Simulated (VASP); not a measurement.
**AlAg: equation of state with PBEsol**

AlAg:

```
Ag Al
1.0
     2.92639    0.00000    0.00000
    -1.46319    2.53433    0.00000
     0.00000    0.00000    4.42760
Ag Al
1 1
Direct
  0.66667 0.33333 0.00000
  0.00000 0.00000 0.50000
```

The cell comes from a database or a generator and needn't be the stable form of this composition.

```json
{
 "Program": "VASP 6.6.1",
 "Task": "equation of state",
 "Functional": "PBEsol",
 "Potentials or basis": "VASP PAW PBE potentials, release 64 (Ag, Al)",
 "Cutoff": "520 eV",
 "k mesh": "10 × 10 × 6",
 "Occupations": "fermi-dirac, width 0.05 eV",
 "Spin": "no spin polarisation",
 "Ladder": "free",
 "Further INCAR settings": "ALGO = Normal; EDIFF = 1e-07; NBANDS = 14"
}
```

The equilibrium volume is 16.17 Å³/atom. The bulk modulus at fixed shape and positions is 108 GPa. The pressure derivative of the bulk modulus is 5.0.

Energy against volume, from the lowest point:
```csv
volume (Å³/atom),energy (meV/atom)
15.433,12.19
15.762,3.48
16.090,0.00
16.418,1.14
16.747,6.40
17.075,15.28
17.404,27.35
```

All runs of the series together: 2.1 min on 1 thread of Intel(R) Xeon(R) Platinum 8259CL CPU @ 2.50GHz (Skylake/Cascade Lake), on a shared host.

Caveat: the cell was scaled at fixed shape and fractional positions, which overstates the stiffness of a crystal with free parameters, most of all of layers and chains; the PAW data sets were made with another functional, which shifts forces and pressure a little.
